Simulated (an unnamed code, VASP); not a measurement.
# LaSbTe in two plane-wave programs

One calculation is typed for both programs; each brings its own data sets. How far apart do they land? The cell is taken from a series of runs on this material, whose earlier steps may have relaxed, scaled, displaced or heated it; both programs get it as it stands.

Method: plane waves, with VASP 6.6.1 beside it; PBE, in the unnamed code.

## 1. The starting structure

Symmetry: P4/nmm, No. 129, tetragonal system. Conventional cell: a = 4.410 Å, b = 4.410 Å, c = 9.740 Å, α = 90.00°, β = 90.00°, γ = 90.00°. Nearest to La lie 5 Te at 3.25 to 3.41 Å and 4 Sb at 3.49 Å. Nearest to Sb lie 4 Sb at 3.12 Å and 4 La at 3.49 Å. Nearest to Te lie 5 La at 3.25 to 3.41 Å. Farther neighbours and most contacts between anions are not listed.

Structure file:

```cif
data_structure
_symmetry_space_group_name_H-M 'P4/nmm:1'
_symmetry_Int_Tables_number 129
_cell_length_a 4.4099
_cell_length_b 4.4099
_cell_length_c 9.7400
_cell_angle_alpha 90.000
_cell_angle_beta 90.000
_cell_angle_gamma 90.000
_cell_volume 189.41
loop_
_atom_site_label
_atom_site_type_symbol
_atom_site_symmetry_multiplicity
_atom_site_Wyckoff_symbol
_atom_site_fract_x
_atom_site_fract_y
_atom_site_fract_z
_atom_site_occupancy
La1 La 2 c 0.00000 0.50000 0.72232 1
Sb1 Sb 2 a 0.00000 0.00000 0.00000 1
Te1 Te 2 c 0.00000 0.50000 0.37253 1
```

## 2. The unnamed code: relaxation of cell and atoms, PBE

The unnamed code runs on its default PAW (the set named soft_2) files.

The relaxed volume is the usual yardstick between codes: in a stiff, nearly cubic crystal its relative difference is about their pressure difference at one cell divided by the bulk modulus.

The input, input.yaml:

```yaml
crystal:
  lattice:
    - [4.40986852, 0.0, 0.0]
    - [0.0, 4.40986852, 0.0]
    - [0.0, 0.0, 9.73997718]
  atoms:
    - { symbol: La, position: [0.0, 0.5, 0.72232082] }
    - { symbol: La, position: [0.5, 0.0, 0.27767918] }
    - { symbol: Sb, position: [0.0, 0.0, 0.0] }
    - { symbol: Sb, position: [0.5, 0.5, 0.0] }
    - { symbol: Te, position: [0.0, 0.5, 0.37253338] }
    - { symbol: Te, position: [0.5, 0.0, 0.62746662] }
kpoints:
  mp_grid: { grid: [12, 12, 6] }
hamiltonian:
  xc: pbe
scf:
  occupations: { method: methfessel_paxton, width: 0.25 }
output:
  forces: true
  stress: true
  eigenvalues: true
relax:
  adjacent_minimum: "off"
  f_tol: 0.005
  max_steps: 60
  cell: { stress_tol: 0.03 }
```

Command:

```bash
dft run input.yaml --threads 4 --pin off --max-ram 16384MiB --backend cpu --events-out ev --progress --plain --runs-dir out
```

Numbers of over 12 decimals in the logs are rounded to 6 here.

Output:

```text
Engine: dft, aarch64-unknown-linux-gnu
Pseudopotentials: kind: paw
Pseudopotential: La, paw, valence charge 11, recommended cutoff 420 eV (normal), La.paw
Pseudopotential: Sb, paw, valence charge 15, recommended cutoff 420 eV (normal), Sb.paw
Pseudopotential: Te, paw, valence charge 16, recommended cutoff 420 eV (normal), Te.paw
Functional definition: PBE
  parameter kappa = 0.804
  parameter beta = 0.066725
  exchange = pbe_x(kappa = kappa, mu = beta*pi^2/3)
  correlation = pbe_c(beta = beta)
Crystal: 6 atoms, lattice volume = 189.413 Å³
Basis set: ecut = 420 eV, 3729 PW (Γ), exchange–correlation on 60×60×144 points (8 copies of the dense FFT grid, shifted against one another)
Bands: 51, of which v1, the nominal top of the filled ones, is band 42 counted from 1 (41 counted from 0)
Symmetry: 16 space group operations
Space group: P4/nmm (ITA 129), of the structure as read, at distance tolerance 5.7e-5 Å
k-points: 112 of 864
Non-local potential: La, projectors of the file, l = 0: 3, l = 1: 2, l = 2: 2, l = 3: 3
Non-local potential: Sb, projectors of the file, l = 0: 2, l = 1: 2, l = 2: 2, l = 3: 2
Non-local potential: Te, projectors of the file, l = 0: 2, l = 1: 2, l = 2: 2, l = 3: 2
PAW form: soft (Blöchl's): semilocal exchange-correlation on the pseudo side does not see the compensation charge
PAW one-centre angular grid: La, 590 points (default); XC on 64 Gauss nodes
PAW one-centre angular grid: Sb, 590 points (default); XC on 64 Gauss nodes
PAW one-centre angular grid: Te, 590 points (default); XC on 64 Gauss nodes
Initial density: superposition of atomic densities (neutral atoms: chi_scale 0, normalization atom), corrected by the library's trained network
Initial wavefunctions: pseudopotential atomic-orbital guess
Functional: x = pbe(κ = 0.804, μ = 0.219515), c = pbe(β = 0.066725)
SCF iter   1: F=—  HF=-39436.735022 eV  |F-HF|=—  |Δ(HF+E_count)|=         —  Δρ=4.06e-3  dr2=1.09e-1  ethr=1.77e-3  ⟨swp⟩=6.7  Hψ=21253  notcnv=0
preconditioner: auto → Kerker (q_TF=auto, 2.383 Å⁻¹)  [metal: Δε(μ)=0.053 eV  Ē_g=9.721 eV  σ=0.250 eV  W_gap=0.18  n_scr=38 (ndim 8)  ℏωp=17.1 eV  f_vac=0.000  D(μ)=1.38/eV (n_scr^D=2)]
SCF iter   2: F=—  HF=-39436.728385 eV  |F-HF|=—  |Δ(HF+E_count)|=   6.64e-3  S|Δr|=    0.00e0  Δρ=2.43e-3  dr2=5.62e-2  ethr=1.30e-4  ⟨swp⟩=2.1  Hψ=9080  notcnv=0
SCF iter   3: F=—  HF=-39436.725353 eV  |F-HF|=—  |Δ(HF+E_count)|=   3.03e-3  S|Δr|=    0.00e0  Δρ=7.99e-4  dr2=8.80e-3  ethr=6.69e-5  ⟨swp⟩=2.0  Hψ=6118  notcnv=0
SCF iter   4: F=—  HF=-39436.724110 eV  |F-HF|=—  |Δ(HF+E_count)|=   1.24e-3  S|Δr|=    0.00e0  Δρ=5.33e-4  dr2=1.34e-3  ethr=1.05e-5  ⟨swp⟩=2.0  Hψ=7148  notcnv=0
SCF iter   5: F=—  HF=-39436.724035 eV  |F-HF|=—  |Δ(HF+E_count)|=   7.52e-5  S|Δr|=    0.00e0  Δρ=1.85e-4  dr2=3.12e-4  ethr=1.60e-6  ⟨swp⟩=2.2  Hψ=8952  notcnv=0
SCF iter   6: F=—  HF=-39436.723985 eV  |F-HF|=—  |Δ(HF+E_count)|=   4.95e-5  S|Δr|=    0.00e0  Δρ=6.22e-5  dr2=1.46e-5  ethr=3.72e-7  ⟨swp⟩=2.5  Hψ=10152  notcnv=0
SCF iter   7: F=—  HF=-39436.723972 eV  |F-HF|=—  |Δ(HF+E_count)|=   1.26e-5  S|Δr|=    0.00e0  Δρ=2.34e-5  dr2=2.89e-6  ethr=1.73e-8  ⟨swp⟩=2.0  Hψ=9181  notcnv=0  defer=1
SCF iter   8: F=—  HF=-39436.723973 eV  |F-HF|=—  |Δ(HF+E_count)|=   1.34e-7  S|Δr|=    0.00e0  Δρ=9.62e-6  dr2=3.55e-7  ethr=3.45e-9  ⟨swp⟩=2.0  Hψ=8846  notcnv=0  defer=1
SCF iter   9: F=-39436.723973 eV  HF=-39436.723973 eV  |F-HF|=6.11e-9  |Δ(HF+E_count)|=   9.49e-9  S|Δr|=    0.00e0  Δρ=2.44e-6  dr2=2.09e-8  ethr=1.19e-10  ⟨swp⟩=15.4  Hψ=30685  notcnv=0
SCF 1 converged in 9 iterations: F = -39436.723973 eV  dr2 = 2.09e-8
  greatest PAW one-centre occupation: 0.998 electrons in one spin orbital (limit 2), on the Te atom at site 5 (counted from 0), in its partial waves of l = 2
relax step   1: F+E_penalty+E_count = -39436.72397262 eV  Δ(F+E_penalty+E_count) = +0.000e0 eV  max|allowed force component| = 3.380e-2 eV/Å  Δτ_max = 0.0000 Å  P = +0.037 GPa  Ω = 189.413 Å³  (9 SCF iters, dr2 threshold 1.00e-7 eV, accepted)
[...]
relax step   4: F+E_penalty+E_count = -39436.72741163 eV  Δ(F+E_penalty+E_count) = -1.997e-5 eV  max|allowed force component| = 3.604e-4 eV/Å  Δτ_max = 0.0022 Å  P = -0.001 GPa  Ω = 189.171 Å³  energy of the carried Pulay correction = +2.935e-5 eV  (6 SCF iters, dr2 threshold 3.97e-9 eV, accepted)
[...]
relax step   5: F+E_penalty+E_count = -39436.72739287 eV  Δ(F+E_penalty+E_count) = +1.877e-5 eV  max|allowed force component| = 3.481e-4 eV/Å  Δτ_max = 0.0000 Å  P = -0.001 GPa  Ω = 189.171 Å³  stress off target by 2.65e-3 GPa  SCF on the basis re-selected at this cell (its energy is not comparable with the rows above)  (7 SCF iters)
basis re-selected at this cell: Δ(F+E_penalty+E_count) = +1.877e-5 eV, ΔP = -0.000 GPa vs the last step (what re-selecting the basis moved, of the pressure what is left beyond the Pulay correction that the steps carried, after the strain that the cell walked since its last selection, with what the two solves' SCF thresholds leave and, on support functions, any second-order correction that the steps lacked; it is no m [...]
SCF converged after 7 iterations
Stability not checked: this state was not tested for a lower state beside it, because cold or Methfessel-Paxton smearing, or corrected tetrahedra, fill the levels in a way that the test cannot read (fill_not_monotonic; see scf.lower_state_search)
Free energy (F): -39436.727393 eV
Harris-Foulkes:  -39436.727393 eV  (|F-HF|=7.28e-12)
Internal energy: -39436.724838 eV  (E = F + TS)
E sigma→0 (E₀):  -39436.726754 eV
Entropy (-TS):   -0.002555 eV (-0.426 meV/atom)
Fermi energy:    10.295957 eV
--- Per-component energies (eV) ---
  E_band       = -860.737364
  E_kinetic    = 1158.303648
  E_local      = -6306.260883  (includes V_loc(G=0)·N_el)
  E_nonlocal   = 297.784668
  E_hartree    = 3284.093653
  E_xc         = -804.973672
  E_vxc        = -697.251537  (∫ρ·V_xc dr)
  E_paw        = -29311.700114  (= ΣΔE_a)
  E_vpaw       = -1881.500190  (= ΣTr[D̂ρ^β])
  E_aug_tail   = -0.000362  (compensation charges beyond the density's cutoff)
  E_ewald      = -7753.971776
  E_smearing   = -0.002555  (= −TS)
  E_closure    = 0.000000  (closes the sum)
  Σ components = -39436.727393   (vs F -39436.727393, Δ=0.00e0)
--- Forces (eV/Å), atoms counted from 1 ---
  atom   1  La     0.00000000     0.00000000     0.00012830
  atom   2  La     0.00000000     0.00000000    -0.00012830
  atom   3  Sb     0.00000000     0.00000000     0.00000000
  atom   4  Sb     0.00000000     0.00000000     0.00000000
  atom   5  Te     0.00000000     0.00000000     0.00034814
  atom   6  Te     0.00000000     0.00000000    -0.00034814
  max |Σ_I F_I| component: 0.00e0 eV/Å
--- Stress (GPa, compression-positive) ---
       -0.000729       0.000000       0.000000
        0.000000      -0.000729       0.000000
        0.000000       0.000000      -0.002649
  P = ⅓ Tr σ = -0.0014 GPa (-0.014 kbar)
--- Band table (eV; the first three rows and the last of 112) ---
  k-point 0: bands = [... 38 lower, 9.6484, 9.8370, 9.8370, 10.4263, 10.7122, 12.0846, 12.1834, 12.3798, ... 5 higher]
  k-point 1: bands = [... 38 lower, 9.6165, 9.8420, 9.8420, 10.1603, 10.7992, 12.1185, 12.1209, 12.3829, ... 5 higher]
  k-point 2: bands = [... 38 lower, 9.5610, 9.5832, 9.8520, 9.8520, 10.9908, 11.9725, 12.2244, 12.3883, ... 5 higher]
  k-point 111: bands = [... 38 lower, 8.8940, 8.8940, 9.0555, 9.0555, 12.3169, 12.3169, 12.3591, 12.3591, ... 5 higher]
--- Relaxed structure (4 steps of the walk, 4 accepted, 1 SCFs on fresh bases) ---
  F+E_penalty+E_count = -39436.72739287 eV   max|allowed force component| = 3.481e-4 eV/Å   (the final SCF, on the basis selected at the relaxed cell)
  cell:  # Å, volume = 189.1709 Å³
    - [4.426433, 0, 0.0]
    - [0, 4.426433, 0.0]
    - [0.0, 0.0, 9.654873]
  atoms:
    - { symbol: La, position: [0, 0.5, 0.722416] }
    - { symbol: La, position: [0.5, 0, 0.277584] }
    - { symbol: Sb, position: [0, 0, 0] }
    - { symbol: Sb, position: [0.5, 0.5, 0] }
    - { symbol: Te, position: [0, 0.5, 0.371661] }
    - { symbol: Te, position: [0.5, 0, 0.628339] }
```

Run time: 84 s. Hardware: 4 threads of Arm Neoverse V2, shared host; peak memory 1.1 GiB.

## 3. VASP: relaxation of cell and atoms, PBE

The same cell, functional, mesh and smearing now go to VASP, with its own data sets.

Lines of VASP's logs that name or quote its potential files are left out.

The input, INCAR:

```
SYSTEM = LaSbTe
PREC = Accurate
ENCUT = 500
EDIFF = 1E-07
NELM = 200
ISMEAR = 1
SIGMA = 0.25
LREAL = .FALSE.
ALGO = Normal
GGA = PE
NBANDS = 28
LASPH = .TRUE.
LORBIT = 11
LWAVE = .FALSE.
LCHARG = .FALSE.
ISIF = 3
IBRION = 2
NSW = 80
EDIFFG = -0.005
GGA_COMPAT = .FALSE.
NELMIN = 4
LMAXMIX = 6
KPAR = 2
```

The input, POSCAR:

```
LaSbTe
1.0
    4.4098690000      0.0000000000      0.0000000000
    0.0000000000      4.4098690000      0.0000000000
    0.0000000000      0.0000000000      9.7399770000
La Sb Te
2 2 2
Direct
    0.0000000000      0.4999998866      0.7223208022
    0.4999998866      0.0000000000      0.2776791978
    0.0000000000      0.0000000000      0.0000000000
    0.4999998866      0.4999998866      0.0000000000
    0.0000000000      0.4999998866      0.3725334259
    0.4999998866      0.0000000000      0.6274666768
```

The input, KPOINTS:

```
Automatic mesh
0
Gamma
12 12 6
0 0 0
```

The projector-augmented-wave data sets are La, Sb and Te (PBE family, release 64).

Command:

```bash
mpirun -np 2 vasp_std
```

Output:

```text
[banner, memory and clock lines left out]
running    2 mpi-ranks, on    1 nodes
 distrk:  each k-point on    1 cores,    2 groups
 distr:  one band on    1 cores,    1 groups

 POSCAR found type information on POSCAR LaSbTe
 POSCAR found :  3 types and       6 ions
 LDA part: xc-table for (Slater+PW92), standard interpolation
 POSCAR, INCAR and KPOINTS ok, starting setup
 FFT: planning ... GRIDC
 FFT: planning ... GRID_SOFT
 FFT: planning ... GRID
 WAVECAR not read
 entering main loop
       N       E                     dE             d eps       ncg     rms          rms(c)
DAV:   1     0.428633947677E+03    0.42863E+03   -0.15188E+04  6272   0.172E+03
DAV:   2     0.551184752597E+02   -0.37352E+03   -0.36436E+03  8888   0.323E+02
DAV:   3    -0.247354947055E+02   -0.79854E+02   -0.77774E+02  9800   0.167E+02
DAV:   4    -0.315544499248E+02   -0.68190E+01   -0.67681E+01 11568   0.534E+01
DAV:   5    -0.320895176686E+02   -0.53507E+00   -0.53385E+00 10560   0.131E+01    0.641E+00
DAV:   6    -0.319848619348E+02    0.10466E+00   -0.15428E+00 11712   0.823E+00    0.372E+00
DAV:   7    -0.319955918318E+02   -0.10730E-01   -0.58896E-01 10344   0.404E+00    0.928E-01
DAV:   8    -0.319919638814E+02    0.36280E-02   -0.94532E-02 11200   0.216E+00    0.766E-01
DAV:   9    -0.319933885301E+02   -0.14246E-02   -0.82783E-03 10672   0.590E-01    0.325E-01
DAV:  10    -0.319927584823E+02    0.63005E-03   -0.39518E-03 11680   0.377E-01    0.653E-02
DAV:  11    -0.319928190130E+02   -0.60531E-04   -0.10558E-03 10944   0.149E-01    0.784E-02
DAV:  12    -0.319928248758E+02   -0.58628E-05   -0.11110E-04 10664   0.667E-02    0.290E-02
DAV:  13    -0.319928323403E+02   -0.74646E-05   -0.28546E-05 10144   0.328E-02    0.182E-02
DAV:  14    -0.319928325459E+02   -0.20553E-06   -0.37451E-06 11568   0.135E-02    0.314E-03
DAV:  15    -0.319928325192E+02    0.26618E-07   -0.89844E-07  9472   0.603E-03
   1 F= -.31992833E+02 E0= -.31992554E+02  d E =-.319928E+02
[... from here on, the cycles between the ionic steps are left out ...]
   2 F= -.31995685E+02 E0= -.31995067E+02  d E =-.285236E-02
   3 F= -.31996153E+02 E0= -.31995377E+02  d E =-.332057E-02
   4 F= -.31996277E+02 E0= -.31995453E+02  d E =-.124318E-03
   5 F= -.31996278E+02 E0= -.31995458E+02  d E =-.125397E-03
   6 F= -.31996392E+02 E0= -.31995550E+02  d E =-.113278E-03
   7 F= -.31996474E+02 E0= -.31995608E+02  d E =-.195760E-03
   8 F= -.31996485E+02 E0= -.31995572E+02  d E =-.206718E-03
 curvature:  -0.35 expect dE=-0.345E-05 dE for cont linesearch -0.287E-05
 ZBRENT: bracketing found
 ZBRENT: interpolating
 opt :   3.6750  next Energy=   -31.996509 (dE=-0.231E-03)
 bond charge predicted
       N       E                     dE             d eps       ncg     rms          rms(c)
DAV:   1    -0.319964771928E+02    0.80297E-05   -0.73015E-03  8848   0.651E-01    0.242E-02
DAV:   2    -0.319965109311E+02   -0.33738E-04   -0.57426E-04 10784   0.166E-01    0.140E-02
DAV:   3    -0.319965067321E+02    0.41990E-05   -0.39199E-05 11712   0.449E-02    0.907E-03
DAV:   4    -0.319965050887E+02    0.16434E-05   -0.61871E-06 11668   0.194E-02    0.366E-03
DAV:   5    -0.319965051828E+02   -0.94158E-07   -0.95519E-07  9432   0.762E-03
   9 F= -.31996505E+02 E0= -.31995614E+02  d E =-.226693E-03
 curvature:  -2.91 expect dE=-0.383E-05 dE for cont linesearch -0.261E-08
 trial: gam=-0.03898 g(F)=  0.219E-06 g(S)=  0.110E-05 ort =-0.409E-06 (trialstep = 0.161E+01)
 search vector abs. value=  0.163E-05
 reached required accuracy - stopping structural energy minimisation
```

From OUTCAR (step 3):

```text
ion  position               nearest neighbor table
   1  0.000  0.500  0.722-   6 3.25   6 3.25   6 3.25   6 3.25   5 3.41   3 3.49   4 3.49   4 3.49
                             3 3.49
   2  0.500  0.000  0.278-   5 3.25   5 3.25   5 3.25   5 3.25   6 3.41   4 3.49   3 3.49   4 3.49
                             3 3.49
   3  0.000  0.000  0.000-   4 3.12   4 3.12   4 3.12   4 3.12   1 3.49   2 3.49   1 3.49   2 3.49

  LATTYP: Found a simple tetragonal cell.
 ALAT       =     4.4098690000
 C/A-ratio  =     2.2086771739

 Subroutine GETGRP returns: Found 16 space group operations
 (whereof  8 operations were pure point group operations)

The static configuration has the point symmetry D_2d.
 The point group associated with its full space group is D_4h.

 Found    112 irreducible k-points:

   k-points           NKPTS =    112   k-points in BZ     NKDIM =    112   number of bands    NBANDS=     28

   dimension x,y,z NGX =    32 NGY =   32 NGZ =   72
   dimension x,y,z NGXF=    64 NGYF=   64 NGZF=  144

   ENCUT  =  500.0 eV  36.75 Ry    6.06 a.u.   8.04  8.04 17.76*2*pi/ulx,y,z

   NELECT =      44.0000    total number of electrons

 k-points in reciprocal lattice and weights: Automatic mesh
   0.00000000  0.00000000  0.00000000       0.001
   0.08333333  0.00000000  0.00000000       0.005
   0.16666667  0.00000000  0.00000000       0.005
   0.25000000  0.00000000  0.00000000       0.005
   0.33333333  0.00000000  0.00000000       0.005
   0.41666667  0.00000000  0.00000000       0.005
   0.50000000  0.00000000  0.00000000       0.002
   0.08333333  0.08333333  0.00000000       0.005
   0.16666667  0.08333333  0.00000000       0.009
[...]
0.50000000  0.41666667  0.50000000       0.005
   0.50000000  0.50000000  0.50000000       0.001

 average (electrostatic) potential at core
       1 -96.8142       2 -96.8141       3 -85.1684       4 -85.1684       5 -86.3293
       6 -86.3293

 E-fermi :   7.1749

 k-point     1 :       0.0000    0.0000    0.0000
  band No.  band energies     occupation
    ...
     17       5.5748      2.00000
     18       5.5748      2.00000
     19       6.5193      2.00132
     20       6.7211      2.02770
     21       6.7211      2.02770
     22       7.3057      0.23493
     23       7.5884     -0.04118
     24       8.9647     -0.00000
     25       9.1047     -0.00000
     26       9.2877     -0.00000
    ...

 k-point     2 :       0.0833    0.0000    0.0000
  band No.  band energies     occupation
    ...
     17       5.5031      2.00000
     18       5.5365      2.00000
     19       6.2672      2.00000
     20       6.5903      2.00462
     21       6.7795      2.04784
     22       7.3207      0.17534
     23       7.7598     -0.00460
     24       9.0014     -0.00000
     25       9.0068     -0.00000
     26       9.2217     -0.00000
    ...

 k-point     3 :       0.1667    0.0000    0.0000
  band No.  band energies     occupation
    ...
     17       5.3976      2.00000
     18       5.4380      2.00000
     19       5.7501      2.00000
     20       6.2774      2.00000
     21       6.8099      2.05879
     22       7.3071      0.22877
     23       8.1860     -0.00000
     24       8.8513     -0.00000
     25       9.0285     -0.00000
     26       9.0801     -0.00000
    ...

  Total        0.0080802      0.0080802      0.0023826      0.0000000      0.0000000      0.0000000
  in kB        0.0685328      0.0685328      0.0202081      0.0000000      0.0000000      0.0000000
  external PRESSURE =       0.0524246 kB  Pullay stress =       0.0000000 kB

  energy-cutoff  :      500.00
  volume of cell :      188.90
      direct lattice vectors                 reciprocal lattice vectors
     4.424464166  0.000000000  0.000000000     0.226016069  0.000000000  0.000000000
     0.000000000  4.424464166  0.000000000     0.000000000  0.226016069 -0.000000000
    -0.000000000  0.000000000  9.649726538    -0.000000000  0.000000000  0.103629880

 POSITION                                       TOTAL-FORCE (eV/Angst)
 -----------------------------------------------------------------------------------
     -0.00000      2.21223      6.97300         0.000000     -0.000000     -0.001350
      2.21223      0.00000      2.67672        -0.000000      0.000000      0.001350
      0.00000      0.00000      0.00000        -0.000000      0.000000      0.000000
      2.21223      2.21223      0.00000        -0.000000      0.000000      0.000000
     -0.00000      2.21223      3.58682        -0.000000      0.000000      0.000666
      2.21223      0.00000      6.06291         0.000000      0.000000     -0.000666
 -----------------------------------------------------------------------------------
    total drift:                                0.000822      0.000054     -0.000313

  FREE ENERGIE OF THE ION-ELECTRON SYSTEM (eV)
  ---------------------------------------------------
  free  energy   TOTEN  =       -31.9965051828 eV

  energy  without entropy=      -31.9938315601  energy(sigma->0) =      -31.99561398

 reached required accuracy - stopping structural energy minimisation

 total charge
# of ion       s       p       d       f       tot
--------------------------------------------------
    1        2.009   5.648   0.664   0.150   8.471
    2        2.009   5.648   0.664   0.150   8.471
    3        1.178   1.204   0.027   0.000   2.410
    4        1.178   1.204   0.027   0.000   2.410
    5        1.350   2.099   0.016   0.000   3.465
    6        1.350   2.099   0.016   0.000   3.465
--------------------------------------------------
tot          9.075  17.902   1.413   0.301  28.691

[... 3 further parts left out ...]
```

The run keeps the 16 symmetry operations of its start, so it cannot find a distortion of lower symmetry.

## 4. Differences

Known differences besides the potentials themselves: the data sets hold 84 valence electrons in the unnamed code (on its default PAW (the set named soft_2) files) and 44 in VASP; the cutoff is 420 eV in the unnamed code and 500 eV in VASP; the unnamed code adds a Pulay correction to the stress that steers its cell, VASP none. Total energies have different zeros and are not compared.

The two programs side by side:

```csv
quantity,unnamed code,VASP,difference
volume (Å³),189.17,188.90,+0.14 %
"edge a after relaxation, in the typed setting (Å)",4.426,4.425,+0.04 %
"edge c after relaxation, in the typed setting (Å)",9.655,9.650,+0.05 %
```

## 5. Outcome

- difference in volume (relaxation of cell and atoms, PBE): 0.14 %

In words: The difference in volume is 0.14 % (relaxation of cell and atoms, PBE), within the 1.2 % picked in this series as the mark of a large difference, as far as the stopping tolerances let one tell. The data sets hold unlike numbers of valence electrons (84 in the unnamed code and 44 in VASP), so part of the differences may come from the potentials. How closely two codes agree says nothing of how well the functional describes the real material.

[Lines on the potential files, build, host, timing and source positions are cut from VASP's logs without a mark.]

[Logs are printed without paths, hosts, clocks, repeated set-up lines and the standing remarks that a program may print on its own settings, such as how far it seeks lower states.]

[Hosts, paths, dates, database ids (printed as entryN), source tags and the programs' standing remarks are cut or masked in the printed files.]

[VASP runs that did not converge can be left out without a line of their own.]
